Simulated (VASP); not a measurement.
# NaH (Fm-3m) in VASP: further runs

Runs on NaH. Level: LDA. Tasks: single point, relaxation of cell and atoms.

All numbers are computed with VASP 6.6.1; they aren't measurements. Logs are shortened: lines on timing, memory, paths and dates and some standing lists are left out, and cuts for length are marked.

**1. The crystal as given**

It takes space group Fm-3m (No. 225, cubic). Conventional cell: a = 4.690 Å, b = 4.690 Å, c = 4.690 Å, α = 90.00°, β = 90.00°, γ = 90.00°. Na (site symmetry m-3m) is surrounded by 6 H at 2.34 Å. H (site symmetry m-3m) has 6 Na at 2.34 Å as nearest neighbours.

The cell is a database's computed one.

**2. Single point, LDA**

INCAR

```
SYSTEM = NaH
PREC = Accurate
ENCUT = 520
EDIFF = 1E-6
ISMEAR = -1
SIGMA = 0.01
LREAL = .FALSE.
LASPH = .TRUE.
NELM = 100
ALGO = Normal
ISIF = 2
LWAVE = .FALSE.
LCHARG = .TRUE.
GGA = CA
LELF = .TRUE.
LVHAR = .TRUE.
NBANDS = 11
```

KPOINTS

```
Automatic mesh
0
G
  10 10 10
  0 0 0
```

POSCAR

```
NaH
1.0
    0.0000000000      2.3449178870      2.3449178870
    2.3449178870      0.0000000000      2.3449178870
    2.3449178870      2.3449178870      0.0000000000
Na H
1 1
Direct
    0.0000000000      0.0000000000      0.0000000000
    0.5000000000      0.5000000000      0.5000000000
```

Potentials or basis: VASP PAW LDA potentials, release 64 (Na_pv, H).

The run is started by

```bash
$ cat potpaw_LDA.64/Na_pv/POTCAR potpaw_LDA.64/H/POTCAR > POTCAR
$ mpirun -np 1 vasp_std > vasp.out
```

OUTCAR:

```text
SYSTEM = NaH
   PREC = Accurate
   ENCUT = 520
   EDIFF = 1E-6
   ISMEAR = -1
   LREAL = .FALSE.
   LASPH = .TRUE.
   NELM = 100
   ISIF = 2
   GGA = CA

 ion  position               nearest neighbor table
   1  0.000  0.000  0.000-
   2  0.500  0.500  0.500-

  LATTYP: Found a face centered cubic cell.
 ALAT       =     4.6898357740

  Lattice vectors:

 A1 = (   0.0000000000,   2.3449178870,   2.3449178870)
 A2 = (   2.3449178870,   0.0000000000,   2.3449178870)
 A3 = (   2.3449178870,   2.3449178870,   0.0000000000)

Analysis of symmetry for initial positions (statically):
=====================================================================
 Subroutine PRICEL returns:
 Original cell was already a primitive cell.

 Routine SETGRP: Setting up the symmetry group for a
 face centered cubic supercell.

 Subroutine GETGRP returns: Found 48 space group operations
 (whereof 48 operations were pure point group operations)
 out of a pool of 48 trial point group operations.

The static configuration has the point symmetry O_h .

Analysis of symmetry for dynamics (positions and initial velocities):
=====================================================================
 Subroutine PRICEL returns:
 Original cell was already a primitive cell.

 Routine SETGRP: Setting up the symmetry group for a
 face centered cubic supercell.

 Subroutine GETGRP returns: Found 48 space group operations
 (whereof 48 operations were pure point group operations)
 out of a pool of 48 trial point group operations.

The dynamic configuration has the point symmetry O_h .

 Subroutine INISYM returns: Found 48 space group operations
 (whereof 48 operations are pure point group operations),
 and found     1 'primitive' translations

----------------------------------------------------------------------------------------

                                     Primitive cell

  volume of cell :      25.7877

  direct lattice vectors                    reciprocal lattice vectors
     0.000000000  2.344917887  2.344917887    -0.213227083  0.213227083  0.213227083
     2.344917887  0.000000000  2.344917887     0.213227083 -0.213227083  0.213227083
     2.344917887  2.344917887  0.000000000     0.213227083  0.213227083 -0.213227083

  length of vectors
     3.316214678  3.316214678  3.316214678     0.369320141  0.369320141  0.369320141

  position of ions in fractional coordinates (direct lattice)
     0.000000000  0.000000000  0.000000000
     0.500000000  0.500000000  0.500000000

  ion indices of the primitive-cell ions
   primitive index   ion index
                 1           1
                 2           2

----------------------------------------------------------------------------------------

 KPOINTS: Automatic mesh

Automatic generation of k-mesh.
 Grid dimensions read from file:
 generate k-points for:   10   10   10

 Generating k-lattice:

  Cartesian coordinates                     Fractional coordinates (reciprocal lattice)
    -0.021322708  0.021322708  0.021322708     0.100000000  0.000000000  0.000000000
     0.021322708 -0.021322708  0.021322708     0.000000000  0.100000000  0.000000000
     0.021322708  0.021322708 -0.021322708     0.000000000  0.000000000  0.100000000

  Length of vectors
     0.036932014  0.036932014  0.036932014

  Shift w.r.t. Gamma in fractional coordinates (k-lattice)
     0.000000000  0.000000000  0.000000000

 Subroutine IBZKPT returns following result:
 ===========================================

 Found     47 irreducible k-points:

 Following reciprocal coordinates:
            Coordinates               Weight
  0.000000  0.000000  0.000000      1.000000
  0.100000  0.000000  0.000000      8.000000
  0.200000  0.000000  0.000000      8.000000
  0.300000  0.000000  0.000000      8.000000
  0.400000  0.000000  0.000000      8.000000
  0.500000  0.000000  0.000000      4.000000
[... 16 lines left out ...]
  0.300000  0.300000  0.000000      6.000000
  0.400000  0.300000  0.000000     24.000000
 [... further k-points ...]
   k-points           NKPTS =     47   k-points in BZ     NKDIM =     47   number of bands    NBANDS=     11
   number of dos      NEDOS =    301   number of ions     NIONS =      2
   total plane-waves  NPLWV =  21952
   dimension x,y,z NGX =    28 NGY =   28 NGZ =   28
   dimension x,y,z NGXF=    56 NGYF=   56 NGZF=   56
   ions per type =               1   1
   NGX,Y,Z   is equivalent  to a cutoff of  14.04, 14.04, 14.04 a.u.
   NGXF,Y,Z  is equivalent  to a cutoff of  28.07, 28.07, 28.07 a.u.
 SYSTEM =  NaH
   PREC   = accura    normal or accurate (medium, high low for compatibility)
   ISTART =      0    job   : 0-new  1-cont  2-samecut
   ICHARG =      2    charge: 1-file 2-atom 10-const
   ISPIN  =      1    spin polarized calculation?
   LNONCOLLINEAR =      F non collinear calculations
   LSORBIT =      F    spin-orbit coupling
   LASPH  =      T    aspherical Exc in radial PAW
   ENCUT  =  520.0 eV  38.22 Ry    6.18 a.u.   6.17  6.17  6.17*2*pi/ulx,y,z
   NELM   =    100;   NELMIN=  2; NELMDL= -5     # of ELM steps
   EDIFF  = 0.1E-05   stopping-criterion for ELM
   LREAL  =      F    real-space projection
   EDIFFG = 0.1E-04   stopping-criterion for IOM
   NSW    =      0    number of steps for IOM
   IBRION =     -1    ionic relax: 0-MD 1-quasi-New 2-CG
   NFREE  =      0    steps in history (QN), initial steepest desc. (CG)
   ISIF   =      2    stress and relaxation
   ISYM   =      2    0-nonsym 1-usesym 2-fastsym
   POTIM  = 0.5000    time-step for ionic-motion
   TEBEG  =    0.0;   TEEND  =   0.0 temperature during run
   PSTRESS=    0.0 pullay stress
   NELECT =       8.0000    total number of electrons
   NUPDOWN=      -1.0000    fix difference up-down
   EMIN   =  10.00;   EMAX   =-10.00  energy-range for DOS
   EFERMI =   0.00;   METHOD = LEGACY
   ISMEAR =    -1;   SIGMA  =   0.01  broadening in eV -4-tet -1-fermi 0-gaus
   EFERMI_NEDOS =   21; number of points for ismear=-14 and -15
   IALGO  =     38    algorithm
   IMIX   =      4    mixing-type and parameters
     AMIX     =   0.40;   BMIX     =  1.00
     AMIX_MAG =   1.60;   BMIX_MAG =  1.00
  volume/ion in A,a.u.               =      12.89        87.01
  Fermi-wavevector in a.u.,A,eV,Ry     =   1.108240  2.094270 16.710622  1.228196
  Thomas-Fermi vector in A             =   2.244765
   LORBIT       =      0    0 simple, 1 ext, 2 COOP (PROOUT), +10 PAW based schemes
   GGA     = CA    functional components
   LHFCALC =     F    Hartree Fock is set to
   AEXX    =    0.0000 exact exchange contribution
   IVDW    =     0    specifies the selected vdW correction
   LEPSILON=     F    determine dielectric tensor
   LRPA    =     F    only Hartree local field effects (RPA)
 non-spin polarized calculation
  energy-cutoff  :      520.00
  volume of cell :       25.79
 maximum number of plane-waves:       725
 NGX is ok and might be reduce to    28
   NGX = 13   NGY = 13   NGZ = 13

 number of electron       8.0000002 magnetization

 Free energy of the ion-electron system (eV)
  ---------------------------------------------------
  ext. energy  EPLUGINS =         0.00000000
  ---------------------------------------------------
  free energy    TOTEN  =        -5.40842159 eV

  energy without entropy =       -5.40842159  energy(sigma->0) =       -5.40842159

 E-fermi :  -0.7335     XC(G=0):  -8.5585

 val. band max:       -0.9363755252   @ k =  -0.3000   0.5000   0.2000
 cond. band min:       2.6315619779   @ k =   0.5000   0.0000   0.0000
 fundamental gap:      3.5679375031
 Fermi energy:        -0.7335430806

 k-point     1 :       0.0000    0.0000    0.0000
  band No.  band energies     occupation
      1     -22.9435      2.00000
      2     -22.9435      2.00000
      3     -22.9435      2.00000
      4      -4.9691      2.00000
      5      10.2900      0.00000
      6      14.9319      0.00000
      7      14.9319      0.00000
      8      14.9319      0.00000
      9      16.1668      0.00000
     10      16.1668      0.00000
     11      16.1668      0.00000

 k-point     2 :       0.1000    0.0000    0.0000
  band No.  band energies     occupation
      1     -22.9564      2.00000
      2     -22.9450      2.00000
      3     -22.9450      2.00000
      4      -4.7795      2.00000
      5       9.6065      0.00000
      6      12.8241      0.00000
      7      14.3848      0.00000
      8      14.3848      0.00000
      9      16.8290      0.00000
     10      16.8290      0.00000
     11      17.0555      0.00000

 k-point     3 :       0.2000    0.0000    0.0000
  band No.  band energies     occupation
      1     -22.9901      2.00000
      2     -22.9489      2.00000
      3     -22.9489      2.00000
      4      -4.2283      2.00000
      5       7.6639      0.00000
      6      11.3892      0.00000
      7      13.6764      0.00000
      8      13.6764      0.00000
      9      17.2371      0.00000
     10      17.2371      0.00000
     11      18.1311      0.00000

 k-point     4 :       0.3000    0.0000    0.0000
  band No.  band energies     occupation
      1     -23.0311      2.00000
      2     -22.9537      2.00000
      3     -22.9537      2.00000
      4      -3.3783      2.00000
      5       5.3821      0.00000
      6      10.7180      0.00000
      7      13.1428      0.00000
      8      13.1428      0.00000
      9      16.6686      0.00000
     10      16.6686      0.00000
     11      18.8560      0.00000
[... 239 lines left out ...]
 k-point    22 :      -0.2000    0.2000    0.0000
  band No.  band energies     occupation
      1     -23.0244      2.00000
      2     -22.9775      2.00000
      3     -22.9529      2.00000
      4      -3.1148      2.00000
      5       5.9867      0.00000
      6       7.7812      0.00000
      7      13.4209      0.00000
      8      13.5734      0.00000
      9      17.0891      0.00000
     10      18.0639      0.00000
     11      18.4583      0.00000

 k-point    23 :       0.3000    0.3000    0.0000
  band No.  band energies     occupation
      1     -23.0244      2.00000
      2     -22.9724      2.00000
      3     -22.9724      2.00000
      4      -2.9227      2.00000
      5       5.9335      0.00000
      6      10.1482      0.00000
      7      10.8094      0.00000
      8      10.8094      0.00000
      9      13.4023      0.00000
     10      20.6155      0.00000
     11      22.6830      0.00000

 k-point    24 :       0.4000    0.3000    0.0000
  band No.  band energies     occupation
      1     -23.0407      2.00000
      2     -22.9814      2.00000
      3     -22.9774      2.00000
      4      -2.2349      2.00000
      5       4.9893      0.00000
      6       8.3644      0.00000
      7      10.5330      0.00000
      8      11.3596      0.00000
      9      13.5125      0.00000
     10      20.9963      0.00000
     11      22.2675      0.00000

 [... further k-points ...]
[... 5 lines left out ...]
  --------------------------------------------------------------------------------------
  -------------------------------------------------------------------------------------
  Total       -0.0089103     -0.0089103     -0.0089103      0.0000000     -0.0000000     -0.0000000
  in kB       -0.5535944     -0.5535944     -0.5535944      0.0000000     -0.0000000     -0.0000000
  external PRESSURE =      -0.5535944 kB  Pullay stress =       0.0000000 kB

 VOLUME and BASIS-vectors are now :
 -----------------------------------------------------------------------------
  energy-cutoff  :      520.00
  volume of cell :       25.79
      direct lattice vectors                 reciprocal lattice vectors
     0.000000000  2.344917887  2.344917887    -0.213227083  0.213227083  0.213227083
     2.344917887  0.000000000  2.344917887     0.213227083 -0.213227083  0.213227083
     2.344917887  2.344917887  0.000000000     0.213227083  0.213227083 -0.213227083

 POSITION                                       TOTAL-FORCE (eV/Angst)
 -----------------------------------------------------------------------------------
      0.00000      0.00000      0.00000        -0.000000     -0.000000      0.000000
      2.34492      2.34492      2.34492         0.000000      0.000000     -0.000000
 -----------------------------------------------------------------------------------
    total drift:                               -0.000000      0.000000      0.000000

  FREE ENERGIE OF THE ION-ELECTRON SYSTEM (eV)
  ---------------------------------------------------
  free  energy   TOTEN  =        -5.4084215911 eV

  energy  without entropy=       -5.4084215911  energy(sigma->0) =       -5.40842159
```

It took 7.6 s on 1 thread of AMD EPYC 9R45 (Zen 5), shared host; peak memory 0.11 GiB.

Results:

```yaml
Free_energy: -5.4084 eV
Pressure: -0.1 GPa
Band_gap_on_the_k_mesh: 3.57 eV, indirect (least direct gap 4.50 eV)
```

A k mesh can miss the band edges. A hybrid or GW would open this gap; LDA tends to underestimate it.

**3. Relaxation of cell and atoms, LDA**

This run uses another cell than the first one, of 13.59 Å³/atom, 1.054 times its volume.

INCAR

```
PREC     = Accurate       # precision mode
ENCUT    = 600            # plane-wave cutoff, eV
EDIFF    = 1E-7           # SCF threshold, eV
ISMEAR   = -1             # smearing method
SIGMA    = 0.01           # smearing width, eV
LREAL    = False          # projectors in reciprocal space
LASPH    = True           # aspherical terms in the spheres
NELM     = 60             # most SCF steps
ALGO     = Normal         # electronic algorithm
ISIF     = 3              # what is computed and relaxed
LWAVE    = False          # write WAVECAR
LCHARG   = False          # write CHGCAR
GGA      = CA             # functional
IBRION   = 2              # ionic algorithm
NSW      = 80             # ionic steps
EDIFFG   = -0.01          # ionic threshold
```

KPOINTS

```
Automatic mesh
0
Gamma
  10 10 10
```

POSCAR

```
NaH
1.0
    0.0000000000      2.3864217000      2.3864217000
    2.3864217000      0.0000000000      2.3864217000
    2.3864217000      2.3864217000      0.0000000000
Na H
1 1
Direct
    0.0000000000      0.0000000000      0.0000000000
    0.5000000000      0.5000000000      0.5000000000
```

Potentials or basis: VASP PAW LDA potentials, release 64 (Na_pv, H).

The run is started by

```bash
$ cat potpaw_LDA.64/Na_pv/POTCAR potpaw_LDA.64/H/POTCAR > POTCAR
$ mpirun -np 1 vasp_std > vasp.out
```

OUTCAR:

```text
PREC = Accurate
   ENCUT = 600
   EDIFF = 1E-7
   ISMEAR = -1
   LREAL = False
   LASPH = True
   NELM = 60
   ISIF = 3
   GGA = CA
   IBRION = 2
   NSW = 80
   EDIFFG = -0.01

 ion  position               nearest neighbor table
   1  0.000  0.000  0.000-
   2  0.500  0.500  0.500-

  LATTYP: Found a face centered cubic cell.
 ALAT       =     4.7728434000

  Lattice vectors:

 A1 = (   0.0000000000,   2.3864217000,   2.3864217000)
 A2 = (   2.3864217000,   0.0000000000,   2.3864217000)
 A3 = (   2.3864217000,   2.3864217000,   0.0000000000)

Analysis of symmetry for initial positions (statically):
=====================================================================
 Subroutine PRICEL returns:
 Original cell was already a primitive cell.

 Routine SETGRP: Setting up the symmetry group for a
 face centered cubic supercell.

 Subroutine GETGRP returns: Found 48 space group operations
 (whereof 48 operations were pure point group operations)
 out of a pool of 48 trial point group operations.

The static configuration has the point symmetry O_h .
[... 168 lines left out ...]
  --------------------------------------------------------------------------------------
  -------------------------------------------------------------------------------------
  Total       -0.2221941     -0.2221941     -0.2221941      0.0000000      0.0000000     -0.0000000
  in kB      -13.0969909    -13.0969909    -13.0969909      0.0000000      0.0000000     -0.0000000
  external PRESSURE =     -13.0969909 kB  Pullay stress =       0.0000000 kB
[... 59 lines left out ...]
--------------------------------------- Ionic step        3  -------------------------------------------

 number of electron       8.0000003 magnetization

 Free energy of the ion-electron system (eV)
  ---------------------------------------------------
  ext. energy  EPLUGINS =         0.00000000
  ---------------------------------------------------
  free energy    TOTEN  =        -5.40894706 eV

  energy without entropy =       -5.40894706  energy(sigma->0) =       -5.40894706

 E-fermi :  -0.7582     XC(G=0):  -8.5419

 val. band max:       -0.9520096346   @ k =  -0.3000   0.5000   0.2000
 cond. band min:       2.6089650106   @ k =   0.5000   0.0000   0.0000
 fundamental gap:      3.5609746452
 Fermi energy:        -0.7582212336

 k-point     1 :       0.0000    0.0000    0.0000
  band No.  band energies     occupation
      1     -22.9661      2.00000
      2     -22.9661      2.00000
      3     -22.9661      2.00000
      4      -4.9713      2.00000
      5      10.2323      0.00000
      6      14.8831      0.00000
      7      14.8831      0.00000
      8      14.8831      0.00000
[... 243 lines left out ...]
 k-point    24 :       0.4000    0.3000    0.0000
  band No.  band energies     occupation
      1     -23.0619      2.00000
      2     -23.0035      2.00000
      3     -22.9996      2.00000
      4      -2.2463      2.00000
      5       4.9592      0.00000
      6       8.3299      0.00000
      7      10.4880      0.00000
      8      11.3123      0.00000

 [... further k-points ...]
[... 5 lines left out ...]
  --------------------------------------------------------------------------------------
  -------------------------------------------------------------------------------------
  Total       -0.0186552     -0.0186552     -0.0186552     -0.0000000     -0.0000000     -0.0000000
  in kB       -1.1538946     -1.1538946     -1.1538946     -0.0000000     -0.0000000     -0.0000000
  external PRESSURE =      -1.1538946 kB  Pullay stress =       0.0000000 kB
[... 17 lines left out ...]
  FREE ENERGIE OF THE ION-ELECTRON SYSTEM (eV)
  ---------------------------------------------------
  free  energy   TOTEN  =        -5.4089470589 eV

  energy  without entropy=       -5.4089470589  energy(sigma->0) =       -5.40894706

 reached required accuracy - stopping structural energy minimisation
```

OSZICAR:

```text
N       E                     dE             d eps       ncg     rms          rms(c)
DAV:   1     0.185646037362E+02    0.18565E+02   -0.52257E+03   752   0.112E+03
DAV:   2    -0.538533312613E+01   -0.23950E+02   -0.23950E+02   824   0.138E+02
DAV:   3    -0.581908157835E+01   -0.43375E+00   -0.43375E+00   976   0.252E+01
[... 22 lines left out ...]
DAV:   3    -0.540957937466E+01    0.10051E-01   -0.14157E-02   760   0.246E+00    0.637E-02
DAV:   4    -0.540898295613E+01    0.59642E-03   -0.50929E-04   832   0.498E-01    0.111E-02
DAV:   5    -0.540895049941E+01    0.32457E-04   -0.26952E-05   800   0.112E-01    0.371E-03
DAV:   6    -0.540894711023E+01    0.33892E-05   -0.25708E-06   864   0.312E-02    0.713E-04
DAV:   7    -0.540894705893E+01    0.51301E-07   -0.65308E-08   416   0.438E-03
   3 F= -.54089471E+01 E0= -.54089471E+01  d E =-.589973E-02
```

Wall time 12 s (1 thread of AMD EPYC 9R45 (Zen 5), shared host); peak memory 0.11 GiB.

Results:

```
Free energy                            : -5.4089 eV
Relaxed volume                         : 12.95 Å³/atom
Relaxed cell                           : a = 3.321 Å, b = 3.321 Å, c = 3.321 Å, α = 60.00°, β = 60.00°, γ = 60.00°
Space group after relaxing (to 0.05 Å) : Fm-3m (No. 225)
Energy gained by relaxing              : 2.9 meV/atom
Ionic steps                            : 3
Pressure after relaxing                : -0.1 GPa
Band gap on the k mesh                 : 3.56 eV, indirect (least direct gap 4.50 eV)
```

The path:
```
step  energy change (eV)  largest force (eV/Å)  pressure (GPa)  volume (Å³)
   1              0.0000                0.0000           -1.31        27.18
   2             -0.0031                0.0000           -0.94        26.75
   3             -0.0059                0.0000           -0.12        25.90
```

Final structure:
```
Na H
1.0
     0.00000    2.34840    2.34840
     2.34840    0.00000    2.34840
     2.34840    2.34840    0.00000
Na H
1 1
Direct
  0.00000 0.00000 0.00000
  0.50000 0.50000 0.50000
```
